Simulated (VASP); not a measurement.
# BaTiO3 with PBE: from relaxation to properties

How well does PBE reproduce what experiment finds for BaTiO3? The cell is relaxed first, and properties follow on it. The steps: full relaxation (PBE), second relaxation, density, ELF and potential (PBE), band structure (PBE), density of states (PBE), zone-centre phonons (PBE), response to an electric field (PBE), optical spectrum (PBE), core-level energies (PBE), bands along the symmetry lines (PBE + SOC), band structure (HSE06) and band structure (TB-mBJ). The start is a cell from a database of measured crystal structures.

Method: PBE; plane waves and PAW (Ba_sv, Ti_sv, O), in the first sound run; inputs show where later runs differ, in VASP 6.6.1.

Experimental background.

“X-ray diffractometry for the structure determination of a submicrometre single powder grain” (2009, pmc:2678016) reports for BaTiO3, tetragonal perovskite, by single-grain synchrotron X-ray diffraction (single powder grain about 600 x 600 x 300 nm on glass fibre, 300 K): lattice constant a (a of tetragonal cell) 3.9905 ± 0.0013 Å [single submicrometre grain (600 x 600 x 300 nm), not a bulk crystal; possible size effect].

## Step 1: The starting structure

Before any relaxation, the start is as follows. The structure is tetragonal, space group P4mm (No. 99). Conventional cell: a = 3.990 Å, b = 3.990 Å, c = 4.023 Å, α = 90.00°, β = 90.00°, γ = 90.00°. Ba has 12 O at 2.80 to 2.87 Å nearest. Nearest to Ti lie 6 O at 1.84 to 2.18 Å. Nearest to O lie 2 Ti at 1.84 to 2.18 Å and 4 Ba at 2.82 Å. Nearest to O lie 2 Ti at 2.00 Å and 4 Ba at 2.80 to 2.87 Å. Farther neighbours and most contacts between anions are not listed.

Structure file:

```xyz
5
Lattice="3.9905 0.0000 0.0000 0.0000 3.9905 0.0000 0.0000 0.0000 4.0230" Properties=species:S:1:pos:R:3 pbc="T T T"
Ba    0.0000    0.0000    0.0000
Ti    1.9952    1.9952    2.1000
O     1.9952    1.9952    3.9385
O     1.9952    0.0000    1.9632
O     0.0000    1.9952    1.9632
```

## Step 2: Full relaxation (PBE)

The start need not lie at this functional's minimum. ISIF = 3 frees volume, shape and positions, and EDIFFG sets the threshold on forces and stress at which the search stops. PBE, the usual starting point, adds the gradient of the density.

File INCAR:

```
SYSTEM = BaTiO3
PREC = Accurate
ENCUT = 520
EDIFF = 1E-06
NELM = 100
ISMEAR = 0
SIGMA = 0.05
LREAL = .FALSE.
ALGO = Normal
GGA = PE
NBANDS = 26
LASPH = .TRUE.
LORBIT = 11
LWAVE = .FALSE.
LCHARG = .FALSE.
KPAR = 4
IBRION = 2
NSW = 60
ISIF = 3
EDIFFG = -0.01
```

File POSCAR:

```
BaTiO3
1.0
    3.9904800000      0.0000000000      0.0000000000
    0.0000000000      3.9904800000      0.0000000000
    0.0000000000      0.0000000000      4.0230300000
Ba Ti O
1 1 3
Direct
    0.0000000000      0.0000000000      0.0000000000
    0.5000000000      0.5000000000      0.5220000000
    0.5000000000      0.5000000000      0.9790000000
    0.5000000000      0.0000000000      0.4880000000
    0.0000000000      0.5000000000      0.4880000000
```

File KPOINTS:

```
Automatic mesh
0
Gamma
7 7 7
0 0 0
```

PAW data sets: Ba_sv, Ti_sv and O (PBE family, release 64).

Launch:

```sh
mpirun -np 4 vasp_std
```

The program printed:

```text
[banner, memory and clock lines left out]
running    4 mpi-ranks, on    1 nodes
 distrk:  each k-point on    1 cores,    4 groups
 distr:  one band on    1 cores,    1 groups

 POSCAR found type information on POSCAR BaTiO
 POSCAR found :  3 types and       5 ions
 LDA part: xc-table for (Slater+PW92), standard interpolation
 POSCAR, INCAR and KPOINTS ok, starting setup
 FFT: planning ... GRIDC
 FFT: planning ... GRID_SOFT
 FFT: planning ... GRID
 WAVECAR not read
 entering main loop
       N       E                     dE             d eps       ncg     rms          rms(c)
DAV:   1     0.452476178237E+03    0.45248E+03   -0.21095E+04  2080   0.167E+03
DAV:   2    -0.160943268686E+01   -0.45409E+03   -0.43921E+03  2466   0.459E+02
DAV:   3    -0.485302765560E+02   -0.46921E+02   -0.46479E+02  2910   0.143E+02
DAV:   4    -0.506663987236E+02   -0.21361E+01   -0.21334E+01  3124   0.269E+01
DAV:   5    -0.507332260345E+02   -0.66827E-01   -0.66815E-01  2838   0.363E+00    0.235E+01
DAV:   6    -0.400948145373E+02    0.10638E+02   -0.65316E+01  3128   0.729E+01    0.995E+00
DAV:   7    -0.401284528642E+02   -0.33638E-01   -0.11460E+01  2766   0.248E+01    0.682E+00
DAV:   8    -0.399621219441E+02    0.16633E+00   -0.79365E-01  2692   0.824E+00    0.326E+00
DAV:   9    -0.399919988914E+02   -0.29877E-01   -0.28993E-01  2878   0.431E+00    0.121E+00
DAV:  10    -0.399804051411E+02    0.11594E-01   -0.78248E-02  2634   0.295E+00    0.481E-01
DAV:  11    -0.399785490080E+02    0.18561E-02   -0.77546E-03  2912   0.763E-01    0.168E-01
DAV:  12    -0.399783526448E+02    0.19636E-03   -0.15023E-03  2454   0.259E-01    0.435E-02
DAV:  13    -0.399783238093E+02    0.28835E-04   -0.20809E-04  2494   0.129E-01    0.184E-02
DAV:  14    -0.399783178467E+02    0.59626E-05   -0.54182E-05  2770   0.748E-02    0.581E-03
DAV:  15    -0.399783193664E+02   -0.15196E-05   -0.68826E-06  2704   0.206E-02    0.634E-03
DAV:  16    -0.399783190408E+02    0.32558E-06   -0.10771E-06  1336   0.943E-03
   1 F= -.39978319E+02 E0= -.39978319E+02  d E =-.399783E+02
 curvature:   0.00 expect dE= 0.000E+00 dE for cont linesearch  0.000E+00
 trial: gam= 0.00000 g(F)=  0.429E-02 g(S)=  0.161E+00 ort = 0.000E+00 (trialstep = 0.100E+01)
 search vector abs. value=  0.165E+00
 bond charge predicted
       N       E                     dE             d eps       ncg     rms          rms(c)
DAV:   1    -0.411458511290E+02   -0.11675E+01   -0.34916E+01  2538   0.586E+01    0.892E+00
DAV:   2    -0.401298926800E+02    0.10160E+01   -0.39870E+00  2452   0.183E+01    0.316E+00
DAV:   3    -0.400164544072E+02    0.11344E+00   -0.13449E+00  2502   0.695E+00    0.211E+00
DAV:   4    -0.399629036185E+02    0.53551E-01   -0.32419E-01  2906   0.479E+00    0.578E-01
DAV:   5    -0.399708933375E+02   -0.79897E-02   -0.49544E-02  2900   0.132E+00    0.445E-01
DAV:   6    -0.399767354566E+02   -0.58421E-02   -0.21651E-02  2516   0.756E-01    0.340E-01
DAV:   7    -0.399791799405E+02   -0.24445E-02   -0.92523E-03  3054   0.559E-01    0.508E-02
DAV:   8    -0.399792511596E+02   -0.71219E-04   -0.61643E-04  2566   0.124E-01    0.436E-02
DAV:   9    -0.399792476943E+02    0.34653E-05   -0.40817E-05  2700   0.502E-02    0.146E-02
DAV:  10    -0.399792472404E+02    0.45386E-06   -0.12261E-05  2472   0.214E-02    0.360E-03
DAV:  11    -0.399792468371E+02    0.40331E-06   -0.10335E-06  1286   0.779E-03
   2 F= -.39979247E+02 E0= -.39979247E+02  d E =-.927796E-03
[... from here on, the cycles between the ionic steps are left out ...]
   3 F= -.40018224E+02 E0= -.40018224E+02  d E =-.399054E-01
   4 F= -.40023820E+02 E0= -.40023820E+02  d E =-.559610E-02
   5 F= -.40030562E+02 E0= -.40030562E+02  d E =-.123376E-01
   6 F= -.40034616E+02 E0= -.40034616E+02  d E =-.405401E-02
   7 F= -.40037396E+02 E0= -.40037396E+02  d E =-.683435E-02
   8 F= -.40038418E+02 E0= -.40038418E+02  d E =-.102192E-02
   9 F= -.40038730E+02 E0= -.40038730E+02  d E =-.133321E-02
  10 F= -.40039209E+02 E0= -.40039209E+02  d E =-.479698E-03
  11 F= -.40039216E+02 E0= -.40039216E+02  d E =-.486336E-03
  12 F= -.40039354E+02 E0= -.40039354E+02  d E =-.138034E-03
  13 F= -.40039368E+02 E0= -.40039368E+02  d E =-.152471E-03
  14 F= -.40039377E+02 E0= -.40039377E+02  d E =-.909871E-05
 trial-energy change:   -0.000009  1 .order   -0.000006   -0.000142    0.000130
 step:   0.6115(harm=  0.6115)  dis= 0.00134  next Energy=   -40.039405 (dE=-0.369E-04)
 bond charge predicted
       N       E                     dE             d eps       ncg     rms          rms(c)
DAV:   1    -0.400394869870E+02   -0.10992E-03   -0.97253E-03  2096   0.794E-01    0.865E-02
DAV:   2    -0.400394253837E+02    0.61603E-04   -0.46642E-04  2414   0.177E-01    0.346E-02
DAV:   3    -0.400394089194E+02    0.16464E-04   -0.93106E-05  2520   0.610E-02    0.925E-03
DAV:   4    -0.400394083970E+02    0.52246E-06   -0.17594E-05  2932   0.237E-02    0.762E-03
DAV:   5    -0.400394081783E+02    0.21861E-06   -0.14231E-06  1672   0.119E-02
  15 F= -.40039408E+02 E0= -.40039408E+02  d E =-.398188E-04
 curvature:  -0.51 expect dE=-0.160E-04 dE for cont linesearch -0.910E-06
 trial: gam= 0.00000 g(F)=  0.143E-05 g(S)=  0.297E-04 ort =-0.190E-04 (trialstep = 0.106E+01)
 search vector abs. value=  0.311E-04
 reached required accuracy - stopping structural energy minimisation
```

Elapsed: 70 s, on 4 MPI ranks of Intel Xeon 6975P-C (Granite Rapids), shared host; peak memory 0.91 GiB.

Lines that name or quote the potential files are left out of all logs, and their timing lines are given in words.

Parts of OUTCAR (step 2):

```text
ion  position               nearest neighbor table
   1  0.000  0.000  0.000-   4 2.80   5 2.80   5 2.80   4 2.80   3 2.82   3 2.82   3 2.82   3 2.82
                             4 2.87   5 2.87   4 2.87   5 2.87   2 3.41   2 3.41   2 3.41   2 3.41
   2  0.500  0.500  0.522-   3 1.84   4 2.00   5 2.00   4 2.00   5 2.00   3 2.18   1 3.41   1 3.41
                             1 3.41   1 3.41   1 3.52   1 3.52   1 3.52   1 3.52
   3  0.500  0.500  0.979-   2 1.84   2 2.18   1 2.82   1 2.82   1 2.82   1 2.82
   4  0.500  0.000  0.488-   2 2.00   2 2.00   1 2.80   1 2.80   1 2.87   1 2.87
   5  0.000  0.500  0.488-   2 2.00   2 2.00   1 2.80   1 2.80   1 2.87   1 2.87

  LATTYP: Found a simple tetragonal cell.
 ALAT       =     3.9904800000
 C/A-ratio  =     1.0081569135

 Subroutine GETGRP returns: Found  8 space group operations
 (whereof  8 operations were pure point group operations)

The static configuration has the point symmetry C_4v.

 Found     40 irreducible k-points:

   k-points           NKPTS =     40   k-points in BZ     NKDIM =     40   number of bands    NBANDS=     26

   dimension x,y,z NGX =    30 NGY =   30 NGZ =   30
   dimension x,y,z NGXF=    60 NGYF=   60 NGZF=   60

   ENCUT  =  520.0 eV  38.22 Ry    6.18 a.u.   7.42  7.42  7.48*2*pi/ulx,y,z

   NELECT =      40.0000    total number of electrons

 k-points in reciprocal lattice and weights: Automatic mesh
   0.00000000  0.00000000  0.00000000       0.003
   0.14285714  0.00000000  0.00000000       0.012
   0.28571429  0.00000000  0.00000000       0.012
   0.42857143  0.00000000  0.00000000       0.012
   0.14285714  0.14285714  0.00000000       0.012
   0.28571429  0.14285714  0.00000000       0.023
   0.42857143  0.14285714  0.00000000       0.023
   0.28571429  0.28571429  0.00000000       0.012
   0.42857143  0.28571429  0.00000000       0.023
[...]
0.42857143  0.28571429  0.42857143       0.047
   0.42857143  0.42857143  0.42857143       0.023

 average (electrostatic) potential at core
       1 -33.4756       2 -77.1640       3 -70.2847       4 -69.9432       5 -69.9432

 E-fermi :   3.8531

 k-point     1 :       0.0000    0.0000    0.0000
  band No.  band energies     occupation
    ...
     16       1.9564      2.00000
     17       2.3715      2.00000
     18       2.7451      2.00000
     19       3.1147      2.00000
     20       3.1147      2.00000
     21       5.4476      0.00000
     22       6.0731      0.00000
     23       6.0731      0.00000
     24       7.6176      0.00000
     25       7.8236      0.00000
    ...

 k-point     2 :       0.1429    0.0000    0.0000
  band No.  band energies     occupation
    ...
     16       1.8343      2.00000
     17       2.3023      2.00000
     18       2.5696      2.00000
     19       2.8723      2.00000
     20       2.9628      2.00000
     21       5.8079      0.00000
     22       6.0858      0.00000
     23       6.0971      0.00000
     24       7.7685      0.00000
     25       8.1615      0.00000
    ...

 k-point     3 :       0.2857    0.0000    0.0000
  band No.  band energies     occupation
    ...
     16       1.6857      2.00000
     17       2.0171      2.00000
     18       2.2131      2.00000
     19       2.4613      2.00000
     20       2.6044      2.00000
     21       6.0959      0.00000
     22       6.5270      0.00000
     23       6.5385      0.00000
     24       7.7600      0.00000
     25       8.7887      0.00000
    ...

  Total        0.0364776      0.0364776      0.0203318      0.0000000      0.0000000      0.0000000
  in kB        0.8677235      0.8677235      0.4836495      0.0000000      0.0000000      0.0000000
  external PRESSURE =       0.7396989 kB  Pullay stress =       0.0000000 kB

  energy-cutoff  :      520.00
  volume of cell :       67.35
      direct lattice vectors                 reciprocal lattice vectors
     3.997849934  0.000000000  0.000000000     0.250134451  0.000000000  0.000000000
     0.000000000  3.997849934 -0.000000000     0.000000000  0.250134451 -0.000000000
     0.000000000  0.000000000  4.214078057     0.000000000  0.000000000  0.237299828

 POSITION                                       TOTAL-FORCE (eV/Angst)
 -----------------------------------------------------------------------------------
      0.00000      0.00000      0.05447         0.000000      0.000000      0.001065
      1.99892      1.99892      2.24094         0.000000      0.000000      0.003471
      1.99892      1.99892      4.05814         0.000000     -0.000000     -0.004028
      1.99892      0.00000      2.04236         0.000000     -0.000000     -0.000254
      0.00000      1.99892      2.04236         0.000000     -0.000000     -0.000254
 -----------------------------------------------------------------------------------
    total drift:                                0.000000      0.000000      0.000438

  FREE ENERGIE OF THE ION-ELECTRON SYSTEM (eV)
  ---------------------------------------------------
  free  energy   TOTEN  =       -40.0394081783 eV

  energy  without entropy=      -40.0394081783  energy(sigma->0) =      -40.03940818

 reached required accuracy - stopping structural energy minimisation

 total charge
# of ion       s       p       d       tot
------------------------------------------
    1        2.005   5.645   0.301   7.951
    2        2.216   6.256   1.763  10.235
    3        1.572   3.452   0.000   5.024
    4        1.564   3.456   0.000   5.020
    5        1.564   3.456   0.000   5.020
--------------------------------------------------
tot          8.920  22.266   2.064  33.250

[... 3 further parts left out ...]
```

The gap is read on the k-mesh alone, so it is an upper bound where the band edges lie off the mesh. Harder data sets than Ba_sv exist (the GW ones), and pressures, volumes and forces can shift noticeably with them. The run keeps the 8 symmetry operations of its start, so it cannot find a distortion of lower symmetry.

Relaxation path:

| step | energy less that of the first step (eV) | largest force (eV/Å) | pressure (GPa) | volume (Å³) |
| --- | --- | --- | --- | --- |
| 1 | 0.0000 | 0.2541 | 5.79 | 64.06 |
| 2 | -0.0009 | 0.6185 | -5.13 | 68.45 |
| 3 | -0.0399 | 0.3100 | -0.06 | 66.21 |
| 4 | -0.0455 | 0.2044 | -0.04 | 66.37 |
| 5 | -0.0522 | 0.1504 | 0.16 | 66.79 |
| 6 | -0.0563 | 0.1135 | -0.11 | 67.03 |
| 7 | -0.0591 | 0.1521 | -0.48 | 67.42 |
| 8 | -0.0601 | 0.0975 | 0.60 | 67.16 |
| 9 | -0.0604 | 0.0535 | 0.27 | 67.24 |
| 10 | -0.0609 | 0.0446 | 0.01 | 67.38 |
| 11 | -0.0609 | 0.0460 | -0.04 | 67.41 |
| 12 | -0.0610 | 0.0213 | -0.08 | 67.40 |
| 13 | -0.0610 | 0.0293 | -0.08 | 67.40 |
| 14 | -0.0611 | 0.0202 | 0.15 | 67.31 |
| 15 | -0.0611 | 0.0040 | 0.07 | 67.35 |

| conventional cell, symmetrised | before | after | change |
| --- | --- | --- | --- |
| a (Å) | 3.990 | 3.998 | +0.2 % |
| b (Å) | 3.990 | 3.998 | +0.2 % |
| c (Å) | 4.023 | 4.214 | +4.7 % |
| volume (Å³/atom) | 12.81 | 13.47 | +5.1 % |

The atoms that moved most (Å, as changes of fractional coordinates times the final cell):

| atom | dx | dy | dz | length |
| --- | --- | --- | --- | --- |
| O3 | 0.000 | 0.000 | -0.067 | 0.067 |
| Ba1 | 0.000 | 0.000 | 0.054 | 0.054 |
| Ti2 | 0.000 | 0.000 | 0.041 | 0.041 |
| O4 | 0.000 | 0.000 | -0.014 | 0.014 |
| O5 | 0.000 | 0.000 | -0.014 | 0.014 |

Final coordinates:

```xyz
5
Lattice="3.9978 0.0000 0.0000 0.0000 3.9978 0.0000 0.0000 0.0000 4.2141" Properties=species:S:1:pos:R:3 pbc="T T T"
Ba    0.0000    0.0000    0.0545
Ti    1.9989    1.9989    2.2409
O     1.9989    1.9989    4.0581
O     1.9989    0.0000    2.0424
O     0.0000    1.9989    2.0424
```

This step gave:

```yaml
electrons: 40
bands: 26
irreducible_k_points: 40
symmetry_operations: 8
free_energy_toten: -40.04 eV
fermi_energy: 3.853 eV
pressure: 0.07397 GPa
metallic: no
valence_top_at_k: 0.4286, 0.4286, 0.4286
conduction_bottom_at_k: 0, 0, 0
least_direct_gap_at_k: 0, 0, 0
scf_cycles_over_all_ionic_steps: 116
gap_on_the_k_mesh: 1.873 eV
least_direct_gap_on_the_k_mesh: 2.333 eV
```

It ends with a largest force of 0.004 eV/Å and a pressure of 0.07 GPa. The volume lies +5.1 % from that of the database's start.

(Part 1 of 9 ends here.)

[Lines on the potential files, build, host, timing and source positions are cut from VASP's logs without a mark.]

[Logs are printed without paths, hosts, clocks, repeated set-up lines and the standing remarks that a program may print on its own settings, such as how far it seeks lower states.]

[Hosts, paths, dates, database ids (printed as entryN), source tags and the programs' standing remarks are cut or masked in the printed files.]

[A measured line is paired with the nearest computed mode of its activity, which favours agreement.]

[In band tables of VASP the shares of atoms and orbitals are scaled to a sum of 1 inside the atoms' spheres.]
